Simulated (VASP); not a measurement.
# NaTeO3 (Pm-3m) in VASP: a series of runs, part 2 of 2

VASP 6.6.1. The steps go on from the part before.

### 3 Single point, PBEsol

This run uses another cell than the first one, of 13.18 Å³/atom, 1.032 times its volume.

Input file INCAR:

```
SYSTEM = NaTeO3
PREC = Accurate
ENCUT = 520
EDIFF = 1E-6
ISMEAR = -1
SIGMA = 0.15
LREAL = .False.
LASPH = .True.
NELM = 100
ALGO = Normal
ISIF = 2
LWAVE = .False.
LCHARG = .False.
GGA = PS
NBANDS = 24
```

Input file KPOINTS:

```
Automatic mesh
0
Gamma
  6 6 6
  0 0 0
```

Input file POSCAR:

```
NaTeO3
1.0
    4.0390781039      0.0000000000      0.0000000000
    0.0000000000      4.0390781039      0.0000000000
    0.0000000000      0.0000000000      4.0390781039
Na Te O
1 1 3
Direct
    0.0000000000      0.0000000000      0.0000000000
    0.5000000000      0.5000000000      0.5000000000
    0.5000000000      0.5000000000      0.0000000000
    0.5000000000      0.0000000000      0.5000000000
    0.0000000000      0.5000000000      0.5000000000
```

Potentials or basis: VASP PAW PBE potentials, release 64 (Na_pv, Te, O).

On the command line:

```console
cat potpaw_PBE.64/Na_pv/POTCAR potpaw_PBE.64/Te/POTCAR potpaw_PBE.64/O/POTCAR > POTCAR
mpirun -np 1 vasp_std > vasp.out
```

OUTCAR:

```text
SYSTEM = NaTeO3
   PREC = Accurate
   ENCUT = 520
   EDIFF = 1E-6
   ISMEAR = -1
   LREAL = .False.
   LASPH = .True.
   NELM = 100
   ISIF = 2
   GGA = PS

 ion  position               nearest neighbor table
   1  0.000  0.000  0.000-
   2  0.500  0.500  0.500-   3 2.02   4 2.02   5 2.02   3 2.02   4 2.02   5 2.02
   3  0.500  0.500  0.000-   2 2.02   2 2.02
   4  0.500  0.000  0.500-   2 2.02   2 2.02
   5  0.000  0.500  0.500-   2 2.02   2 2.02

  LATTYP: Found a simple cubic cell.
 ALAT       =     4.0390781039

  Lattice vectors:

 A1 = (   4.0390781039,   0.0000000000,   0.0000000000)
 A2 = (   0.0000000000,   4.0390781039,   0.0000000000)
 A3 = (   0.0000000000,   0.0000000000,   4.0390781039)

Analysis of symmetry for initial positions (statically):
=====================================================================
 Subroutine PRICEL returns:
 Original cell was already a primitive cell.

 Routine SETGRP: Setting up the symmetry group for a
 simple cubic supercell.

 Subroutine GETGRP returns: Found 48 space group operations
 (whereof 48 operations were pure point group operations)
 out of a pool of 48 trial point group operations.

The static configuration has the point symmetry O_h .

Analysis of symmetry for dynamics (positions and initial velocities):
=====================================================================
 Subroutine PRICEL returns:
 Original cell was already a primitive cell.

 Routine SETGRP: Setting up the symmetry group for a
 simple cubic supercell.

 Subroutine GETGRP returns: Found 48 space group operations
[... 116 lines left out ...]
   NUPDOWN=      -1.0000    fix difference up-down
   EMIN   =  10.00;   EMAX   =-10.00  energy-range for DOS
   EFERMI =   0.00;   METHOD = LEGACY
   ISMEAR =    -1;   SIGMA  =   0.15  broadening in eV -4-tet -1-fermi 0-gaus
   EFERMI_NEDOS =   21; number of points for ismear=-14 and -15
   IALGO  =     38    algorithm
   IMIX   =      4    mixing-type and parameters
     AMIX     =   0.40;   BMIX     =  1.00
     AMIX_MAG =   1.60;   BMIX_MAG =  1.00
  volume/ion in A,a.u.               =      13.18        88.94
  Fermi-wavevector in a.u.,A,eV,Ry     =   1.273248  2.406091 22.057242  1.621162
  Thomas-Fermi vector in A             =   2.406082
   LORBIT       =      0    0 simple, 1 ext, 2 COOP (PROOUT), +10 PAW based schemes
   GGA     = PS    functional components
   LHFCALC =     F    Hartree Fock is set to
   AEXX    =    0.0000 exact exchange contribution
   IVDW    =     0    specifies the selected vdW correction
   LEPSILON=     F    determine dielectric tensor
   LRPA    =     F    only Hartree local field effects (RPA)
 non-spin polarized calculation
  energy-cutoff  :      520.00
  volume of cell :       65.89
 maximum number of plane-waves:      1800
   NGX = 15   NGY = 15   NGZ = 15

 number of electron      30.9999958 magnetization

 Free energy of the ion-electron system (eV)
  ---------------------------------------------------
  ext. energy  EPLUGINS =         0.00000000
  ---------------------------------------------------
  free energy    TOTEN  =       -26.75542815 eV

  energy without entropy =      -26.70110063  energy(sigma->0) =      -26.72826439

 E-fermi :   5.0490     XC(G=0): -10.1941

 val. band max:        5.0064606760   @ k =   0.3333   0.3333   0.1667
 cond. band min:       5.2377322835   @ k =   0.5000   0.1667   0.0000
 fundamental gap:      0.2312716075
 Fermi energy:         5.0489597635

 k-point     1 :       0.0000    0.0000    0.0000
  band No.  band energies     occupation
      1     -18.1215      2.00000
      2     -18.1215      2.00000
      3     -18.1215      2.00000
      4     -15.9314      2.00000
      5     -12.6523      2.00000
      6     -12.6523      2.00000
[... 529 lines left out ...]
     23      15.0224      0.00000
     24      18.5913      0.00000

------------------------ aborting loop because EDIFF is reached ----------------------------------------

  FORCE on cell =-STRESS in cart. coord.  units (eV):
  Direction    XX          YY          ZZ          XY          YZ          ZX
  --------------------------------------------------------------------------------------
  -------------------------------------------------------------------------------------
  Total       -0.2385650     -0.2385650     -0.2385650      0.0000000      0.0000000     -0.0000000
  in kB       -5.8005678     -5.8005678     -5.8005678      0.0000000      0.0000000     -0.0000000
  external PRESSURE =      -5.8005678 kB  Pullay stress =       0.0000000 kB

 VOLUME and BASIS-vectors are now :
 -----------------------------------------------------------------------------
  energy-cutoff  :      520.00
  volume of cell :       65.89
      direct lattice vectors                 reciprocal lattice vectors
     4.039078104  0.000000000  0.000000000     0.247581249  0.000000000  0.000000000
     0.000000000  4.039078104  0.000000000     0.000000000  0.247581249  0.000000000
     0.000000000  0.000000000  4.039078104     0.000000000  0.000000000  0.247581249

 POSITION                                       TOTAL-FORCE (eV/Angst)
 -----------------------------------------------------------------------------------
      0.00000      0.00000      0.00000         0.000000      0.000000      0.000000
      2.01954      2.01954      2.01954         0.000000      0.000000      0.000000
      2.01954      2.01954      0.00000         0.000000      0.000000      0.000000
      2.01954      0.00000      2.01954         0.000000      0.000000      0.000000
      0.00000      2.01954      2.01954         0.000000      0.000000      0.000000
 -----------------------------------------------------------------------------------
    total drift:                                0.000000      0.000000     -0.000000

  FREE ENERGIE OF THE ION-ELECTRON SYSTEM (eV)
  ---------------------------------------------------
  free  energy   TOTEN  =       -26.7554281549 eV

  energy  without entropy=      -26.7011006318  energy(sigma->0) =      -26.72826439
```

OSZICAR:

```text
N       E                     dE             d eps       ncg     rms          rms(c)
DAV:   1     0.267507663178E+03    0.26751E+03   -0.14876E+04   976   0.132E+03
DAV:   2    -0.725266254316E+01   -0.27476E+03   -0.24995E+03  1112   0.374E+02
DAV:   3    -0.307792775459E+02   -0.23527E+02   -0.23128E+02  1248   0.105E+02
DAV:   4    -0.312453715900E+02   -0.46609E+00   -0.46347E+00  1040   0.157E+01
DAV:   5    -0.312555153464E+02   -0.10144E-01   -0.10140E-01  1240   0.230E+00    0.288E+01
DAV:   6    -0.268819468959E+02    0.43736E+01   -0.11884E+01  1072   0.271E+01    0.130E+01
DAV:   7    -0.267964197604E+02    0.85527E-01   -0.82933E-01  1136   0.528E+00    0.168E+01
DAV:   8    -0.267901864870E+02    0.62333E-02   -0.14276E-02  1272   0.756E-01    0.169E+01
DAV:   9    -0.268410385934E+02   -0.50852E-01   -0.26948E-01  1176   0.345E+00    0.201E+01
DAV:  10    -0.267562037796E+02    0.84835E-01   -0.16755E-01  1072   0.268E+00    0.556E+00
DAV:  11    -0.267557090689E+02    0.49471E-03   -0.13852E-02  1088   0.751E-01    0.312E+00
DAV:  12    -0.267554375380E+02    0.27153E-03   -0.11441E-03  1208   0.238E-01    0.985E-01
DAV:  13    -0.267554565133E+02   -0.18975E-04   -0.17588E-04  1056   0.878E-02    0.609E-01
DAV:  14    -0.267554312577E+02    0.25256E-04   -0.40530E-05  1208   0.430E-02    0.105E-01
DAV:  15    -0.267554287807E+02    0.24770E-05   -0.74476E-06  1080   0.175E-02    0.499E-02
DAV:  16    -0.267554281549E+02    0.62576E-06   -0.10515E-06   560   0.769E-03
   1 F= -.26755428E+02 E0= -.26728264E+02  d E =-.543275E-01
```

Run time: 28 s. Hardware: 1 thread of Intel Xeon Platinum 8259CL at 2.50GHz (Skylake/Cascade Lake), shared host; peak memory 0.18 GiB.

Results:

| Property | Result |
| --- | --- |
| Free energy | -26.7554 eV |
| Pressure | -0.6 GPa |
| Band gap on the k mesh | none (metal or under the smearing width) |

Caveat: the PAW data sets were made with another functional, which shifts forces and pressure a little; an odd number of electrons without spin polarisation forces a metal; a magnetic or distorted state may lie lower. The run has no spin-orbit coupling, so splittings on Te are missing.
